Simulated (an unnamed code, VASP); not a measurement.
# YHg: VASP beside the unnamed code, part 2 of 2

Wanted: the spread between two codes on one cell, functional and k mesh. The cell is taken from a series of runs on this material, whose earlier steps may have relaxed, scaled, displaced or heated it; both programs get it as it stands.

VASP 6.6.1 and the unnamed code.

So far: Starting point; VASP: zone-centre phonons, PBEsol.

## Step 3: unnamed code: zone-centre phonons, PBEsol

Level of this step: the unnamed code beside VASP: Kohn-Sham DFT, plane waves, PBEsol (unnamed code).

The unnamed code runs on its PAW soft_1 files.

The same cell, functional, mesh and smearing now go to the unnamed code, which takes its cutoff from its data sets.

input.yaml reads:

```yaml
crystal:
  lattice:
    - [3.6658637383, 0.0, 0.0]
    - [0.0, 3.6658637383, 0.0]
    - [0.0, 0.0, 3.6658637383]
  atoms:
    - { symbol: "Y", position: [0.5, 0.5, 0.5] }
    - { symbol: Hg, position: [0.0, 0.0, 0.0] }
kpoints:
  mp_grid: { grid: [12, 12, 12] }
hamiltonian:
  xc: pbesol
  pseudopotentials: { kind: paw, paw: { folder: soft_1 }, xc_functional: pbe }
scf:
  occupations: { method: methfessel_paxton, width: 0.2 }
output:
  eigenvalues: true
phonons:
  method: dfpt
  qmesh: [4, 4, 4]
  temperatures: { t_max: 1000, t_step: 50 }
  qpath:
    path:
      - [[0.0, 0.0, 0.0], [0.0, 0.5, 0.0], [0.5, 0.5, 0.0], [0.0, 0.0, 0.0], [0.5, 0.5, 0.5], [0.0, 0.5, 0.0]]
      - [[0.5, 0.5, 0.5], [0.5, 0.5, 0.0]]
    npoints: 10
```

Run with:

```bash
dft run input.yaml --threads 4 --pin off --max-ram 10240MiB --backend cpu --events-out ev --progress --plain --runs-dir out
```

Numbers of over 12 decimals in the logs are rounded to 6 here.

The program printed:

```text
Engine: dft, aarch64-unknown-linux-gnu
Pseudopotentials: kind: paw
Pseudopotential: Y, paw, valence charge 11, recommended cutoff 420 eV (normal), soft_1/Y.paw
Pseudopotential: Hg, paw, valence charge 20, recommended cutoff 420 eV (normal), soft_1/Hg.paw
Functional definition: PBEsol
  exchange = pbesol_x
  correlation = pbesol_c
Crystal: 2 atoms, lattice volume = 49.264 Å³
Basis set: ecut = 420 eV, 949 PW (Γ), exchange–correlation on 50×50×50 points (8 copies of the dense FFT grid, shifted against one another)
Bands: 20, of which v1, the nominal top of the filled ones, is band 16 counted from 1 (15 counted from 0)
Symmetry: 48 space group operations
k-points: 84 of 1728
Non-local potential: Y, projectors of the file, l = 0: 3, l = 1: 2, l = 2: 2, l = 3: 1
Non-local potential: Hg, projectors of the file, l = 0: 3, l = 1: 2, l = 2: 2, l = 3: 1
PAW form: soft (Blöchl's): semilocal exchange-correlation on the pseudo side does not see the compensation charge
PAW frozen core: Y, regenerated for the run's functional, and the local potential with it (the file was generated under x = pbe(κ = 0.804, μ = 0.219515), c = pbe(β = 0.066725))
PAW frozen core: Hg, regenerated for the run's functional, and the local potential with it (the file was generated under x = pbe(κ = 0.804, μ = 0.219515), c = pbe(β = 0.066725))
PAW one-centre angular grid: Y, 590 points (default); XC on 64 Gauss nodes
PAW one-centre angular grid: Hg, 590 points (default); XC on 64 Gauss nodes
Initial density: superposition of atomic densities (chi_scale 0.1, normalization cell, long waves kept (reshape's long-wave potential 0.00 eV rms))
Initial wavefunctions: pseudopotential atomic-orbital guess
Functional: x = pbesol(κ = 0.804, μ = 0.123457), c = pbesol(β = 0.046)
SCF iter   1: F=—  HF=-17468.580282 eV  |F-HF|=—  |Δ(HF+E_count)|=         —  Δρ=1.03e-1  dr2=9.50e0  ethr=3.10e-3  ⟨swp⟩=4.1  Hψ=6368  notcnv=0
preconditioner: auto → Kerker (q_TF=auto, 2.526 Å⁻¹)  [metal: Δε(μ)=0.030 eV  Ē_g=11.865 eV  σ=0.200 eV  W_gap=0.13  n_scr=18 (ndim 8)  ℏωp=24.2 eV  f_vac=0.000  D(μ)=3.68/eV (n_scr^D=32)]
SCF iter   2: F=—  HF=-17466.516059 eV  |F-HF|=—  |Δ(HF+E_count)|=    2.06e0  S|Δr|=    0.00e0  Δρ=2.91e-2  dr2=8.56e-1  ethr=3.10e-3  ⟨swp⟩=2.4  Hψ=3985  notcnv=0
SCF iter   3: F=—  HF=-17466.299157 eV  |F-HF|=—  |Δ(HF+E_count)|=   2.17e-1  S|Δr|=    0.00e0  Δρ=1.15e-2  dr2=8.16e-2  ethr=2.76e-3  ⟨swp⟩=1.9  Hψ=2561  notcnv=0
SCF iter   4: F=—  HF=-17466.289961 eV  |F-HF|=—  |Δ(HF+E_count)|=   9.20e-3  S|Δr|=    0.00e0  Δρ=3.12e-3  dr2=3.74e-3  ethr=2.63e-4  ⟨swp⟩=2.1  Hψ=2494  notcnv=0
SCF iter   5: F=—  HF=-17466.289267 eV  |F-HF|=—  |Δ(HF+E_count)|=   6.95e-4  S|Δr|=    0.00e0  Δρ=3.44e-4  dr2=4.36e-5  ethr=1.21e-5  ⟨swp⟩=2.1  Hψ=2729  notcnv=0
SCF iter   6: F=—  HF=-17466.289282 eV  |F-HF|=—  |Δ(HF+E_count)|=   1.52e-5  S|Δr|=    0.00e0  Δρ=1.16e-4  dr2=7.73e-6  ethr=1.41e-7  ⟨swp⟩=2.4  Hψ=2431  notcnv=0
SCF iter   7: F=—  HF=-17466.289277 eV  |F-HF|=—  |Δ(HF+E_count)|=   4.36e-6  S|Δr|=    0.00e0  Δρ=9.87e-6  dr2=5.55e-8  ethr=2.49e-8  ⟨swp⟩=2.0  Hψ=2187  notcnv=0
SCF iter   8: F=—  HF=-17466.289282 eV  |F-HF|=—  |Δ(HF+E_count)|=   4.80e-6  S|Δr|=    0.00e0  Δρ=2.87e-6  dr2=8.39e-9  ethr=1.79e-10  ⟨swp⟩=2.2  Hψ=2312  notcnv=0
SCF iter   9: F=—  HF=-17466.289282 eV  |F-HF|=—  |Δ(HF+E_count)|=   1.81e-9  S|Δr|=    0.00e0  Δρ=4.90e-7  dr2=1.87e-10  ethr=2.71e-11  ⟨swp⟩=2.0  Hψ=1963  notcnv=0
SCF iter  10: F=-17466.289282 eV  HF=-17466.289282 eV  |F-HF|=3.64e-12  |Δ(HF+E_count)|=  2.91e-11  S|Δr|=    0.00e0  Δρ=5.38e-8  dr2=1.15e-12  ethr=1.00e-12  ⟨swp⟩=6.0  Hψ=7217  notcnv=0
the search or the solves at the SCF's close seem to have found levels that the self-consistency loop had missed (the run counts 1). By its estimate they hold under 1e-12 electrons; where the run keeps them, the occupations were computed again with them
SCF 1 converged in 10 iterations: F = -17466.289282 eV  dr2 = 1.15e-12
  greatest PAW one-centre occupation: 1.000 electrons in one spin orbital (limit 2), on the Hg atom at site 1 (counted from 0), in its partial waves of l = 0
phonons: the bands overlap, so this run is a metal and interpolates without the dipole-dipole term. If the crystal is really an insulator or semiconductor, its LO-TO splitting is missing
NSCF: frozen V_eff on 84 k-points
NSCF: frozen V_eff on 196 k-points
DFPT response loops at q = (0, 0, 0) (fractional): preconditioner auto → Kerker (q_TF=auto, 2.526 Å⁻¹) (partly filled bands, converged f_vac=0.000); β = 1.00, the filter's whole step (`scf.mixing.beta` (0.50) is not read by the response loops under this deck's `scf.mixing.preconditioner`; to damp them name `kerker` or `kerker_dos`, under which they read `scf.mixing.beta`, and type it under 1.00, their step now; both keys bind the ground state too); Broyden in place of MSR1
NSCF: frozen V_eff on 1176 k-points
DFPT response loops at q = (0, 0, 0.25) (fractional): mixed as the last ones told, above
NSCF: frozen V_eff on 686 k-points
DFPT response loops at q = (0, 0, -0.5) (fractional): mixed as the last ones told, above
NSCF: frozen V_eff on 2016 k-points
DFPT response loops at q = (0, 0.25, 0.25) (fractional): mixed as the last ones told, above
NSCF: frozen V_eff on 1176 k-points
DFPT response loops at q = (0, 0.25, -0.5) (fractional): mixed as the last ones told, above
NSCF: frozen V_eff on 686 k-points
DFPT response loops at q = (0, -0.5, -0.5) (fractional): mixed as the last ones told, above
NSCF: frozen V_eff on 1872 k-points
DFPT response loops at q = (0.25, 0.25, 0.25) (fractional): mixed as the last ones told, above
NSCF: frozen V_eff on 2016 k-points
DFPT response loops at q = (0.25, 0.25, -0.5) (fractional): mixed as the last ones told, above
NSCF: frozen V_eff on 1176 k-points
DFPT response loops at q = (0.25, -0.5, -0.5) (fractional): mixed as the last ones told, above
NSCF: frozen V_eff on 392 k-points
DFPT response loops at q = (-0.5, -0.5, -0.5) (fractional): mixed as the last ones told, above
SCF converged after 10 iterations
Stability not checked: this state was not tested for a lower state beside it, because cold or Methfessel-Paxton smearing, or corrected tetrahedra, fill the levels in a way that the test cannot read (fill_not_monotonic; see scf.lower_state_search)
Free energy (F): -17466.289282 eV
Harris-Foulkes:  -17466.289282 eV  (|F-HF|=3.64e-12)
Internal energy: -17466.287502 eV  (E = F + TS)
E sigma→0 (E₀):  -17466.288837 eV
Entropy (-TS):   -0.001780 eV (-0.890 meV/atom)
Fermi energy:    13.994332 eV
--- Per-component energies (eV) ---
  E_band       = -492.914533
  E_kinetic    = 891.466608
  E_local      = -3275.959397  (includes V_loc(G=0)·N_el)
  E_nonlocal   = 111.505280
  E_hartree    = 1365.195719
  E_xc         = -387.912168
  E_vxc        = -456.265159  (∫ρ·V_xc dr)
  E_paw        = -12574.779690  (= ΣΔE_a)
  E_vpaw       = -494.053787  (= ΣTr[D̂ρ^β])
  E_aug_tail   = 0.000418  (compensation charges beyond the density's cutoff)
  E_ewald      = -3596.281755
  E_core_change = 0.477483  (= ΣΔE_core)
  E_smearing   = -0.001780  (= −TS)
  E_closure    = 0.000000  (closes the sum)
  Σ components = -17466.289282   (vs F -17466.289282, Δ=0.00e0)
--- Band table (eV; the first three rows and the last of 84) ---
  k-point 0: bands = [... 12 lower, 6.8123, 6.8123, 14.2469, 14.2469, 17.8654, 17.8654, 17.8654, 18.4689]
  k-point 1: bands = [... 12 lower, 6.8044, 6.8167, 14.2144, 14.2292, 17.2312, 17.2312, 17.8466, 17.9941]
  k-point 2: bands = [... 12 lower, 6.7832, 6.8286, 13.9600, 14.1800, 16.4837, 16.4837, 17.3313, 17.7954]
  k-point 83: bands = [... 12 lower, 7.2462, 11.9504, 11.9504, 11.9504, 12.0971, 18.9637, 18.9637, 19.4646]
--- Phonons (Γ-DFPT): 2 representative perturbations + reference (Σ response iterations 6) ---
  ASR residual: 3.055e-5 → 0.000e0 eV/Å²; symmetrization residual: 2.371e-5 eV/Å²
  ASR residual per site (eV/Å²): 1.70e-5 3.06e-5
  Γ frequencies (cm⁻¹): 0.00 0.00 0.00 102.17 102.17 102.17
--- Phonons (arbitrary-q DFPT): 10 irreducible q on the 4×4×4 mesh ---
  q = [0.0000, 0.0000, 0.0000] (star 1, of the zone-centre solve; hermiticity 2.01e-5, symmetrization 5.35e-12): -0.00 -0.00 0.00 102.17 102.17 102.17
  q = [0.0000, 0.0000, 0.2500] (star 6, 4 solved perturbations in 1848 linear systems a pass and spin channel, the states on 588 of 1728 k-point pairs; hermiticity 1.42e-5, symmetrization 1.28e-12): 38.94 38.94 56.35 97.32 97.32 125.63
  q = [0.0000, 0.0000, -0.5000] (star 3, 4 solved perturbations in 1078 linear systems a pass and spin channel, the states on 343 of 1728 k-point pairs; hermiticity 1.68e-13, symmetrization 2.29e-12): 57.46 57.46 63.02 96.17 96.17 154.08
  q = [0.0000, 0.2500, 0.2500] (star 12, 4 solved perturbations in 3108 linear systems a pass and spin channel, the states on 1008 of 1728 k-point pairs; hermiticity 8.12e-6, symmetrization 2.85e-13): 32.47 46.67 62.46 89.84 125.46 127.76
  q = [0.0000, 0.2500, -0.5000] (star 12, 6 solved perturbations on 588 of 1728 k-point pairs; hermiticity 9.24e-6, symmetrization 9.38e-14): 41.62 49.27 56.42 80.24 126.55 147.77
  q = [0.0000, -0.5000, -0.5000] (star 3, 4 solved perturbations in 1078 linear systems a pass and spin channel, the states on 343 of 1728 k-point pairs; hermiticity 1.45e-5, symmetrization 1.05e-12): 26.66 26.66 55.53 60.03 151.08 151.08
  q = [0.2500, 0.2500, 0.2500] (star 8, 2 solved perturbations on 936 of 1728 k-point pairs; hermiticity 9.10e-6, symmetrization 1.07e-12): 48.45 48.45 52.89 118.63 123.63 123.63
  q = [0.2500, 0.2500, -0.5000] (star 12, 4 solved perturbations in 3108 linear systems a pass and spin channel, the states on 1008 of 1728 k-point pairs; hermiticity 8.34e-6, symmetrization 1.60e-12): 26.65 48.71 60.27 118.80 121.38 145.24
  q = [0.2500, -0.5000, -0.5000] (star 6, 4 solved perturbations in 1848 linear systems a pass and spin channel, the states on 588 of 1728 k-point pairs; hermiticity 9.74e-6, symmetrization 8.26e-14): 42.12 42.12 60.18 111.15 142.20 142.20
  q = [-0.5000, -0.5000, -0.5000] (star 1, 2 solved perturbations on 196 of 1728 k-point pairs; hermiticity 1.06e-13, symmetrization 8.14e-13): 54.89 54.89 54.89 138.65 138.65 138.65
  sum rule: each row above includes the acoustic sum rule's correction from the zone centre's row sums; it moved no ω² by more than (0.23 cm⁻¹)²
  mesh force constants: q→R imaginary residual 2.98e-18; ASR residual 3.055e-5 → 0.000e0 eV/Å²; symmetrization residual 2.220e-15 eV/Å²
  interpolated dispersion: 62 rows × 6 modes
  density of states and harmonic sums: on the 20×20×20 q-mesh, interpolated from the force constants of a 4×4×4 supercell (no non-analytic term)
  largest difference from the sums on the solved wave vectors: F 1.41e-2 eV, S 1.81e-5 and C_V 4.01e-6 eV/K
  zero-point energy: 0.031108 eV/cell   skipped modes (ω ≤ 0): 3   left out of the sums: 6.25e-5 of the cell's modes: C_V's classical limit lies that fraction below 3 k_B per atom; for a crystal, a wire or a layer, F and S can be off by more, and a phonons.interpolated_qmesh denser along its periods is the remedy for the sampling
```

It took 7.6 min on 4 threads of Arm Neoverse V1, shared host; peak memory 2.3 GiB.

In the SCF lines HF is the Harris–Foulkes energy and dr2 the Hartree energy of the density residual, in eV; the loop may stop once dr2 is under the threshold and the program's other checks hold. Hψ counts applications of the Hamiltonian.

## Step 4: Differences

Known differences besides the potentials themselves: VASP's run holds the zone centre alone; the data sets hold 31 valence electrons in the unnamed code (on its PAW soft_1 files) and 23 in VASP; the cutoff is 420 eV in the unnamed code and 500 eV in VASP; the unnamed code makes its cores anew for this functional, VASP keeps those of its PBE data sets. Total energies have different zeros and are not compared.

The two programs side by side:

| quantity | unnamed code | VASP | difference |
| --- | --- | --- | --- |
| optical mode 1 to 3 (cm⁻¹) | 102.2 | 102.4 | -0.21 % |

Modes are paired by rising frequency, not by their patterns, so a pair may set unlike modes beside each other; they are those without the splitting of longitudinal modes.

## Step 5: Outcome

| Quantity | Value |
| --- | --- |
| r.m.s. difference of the optical zone-centre modes, each program's sorted by frequency (zone-centre phonons, PBEsol) | 0.21 cm⁻¹ |

**Reading.** The r.m.s. difference of the optical zone-centre modes, each program's sorted by frequency is 0.21 cm⁻¹ (zone-centre phonons, PBEsol). The data sets hold unlike numbers of valence electrons (31 in the unnamed code and 23 in VASP), so part of the differences may come from the potentials. How closely two codes agree says nothing of how well the functional describes the real material.

[Lines on the potential files, build, host, timing and source positions are cut from VASP's logs without a mark.]

[Logs are printed without paths, hosts, clocks, repeated set-up lines and the standing remarks that a program may print on its own settings, such as how far it seeks lower states.]

[Hosts, paths, dates, database ids (printed as entryN), source tags and the programs' standing remarks are cut or masked in the printed files.]

[VASP runs that did not converge can be left out without a line of their own.]
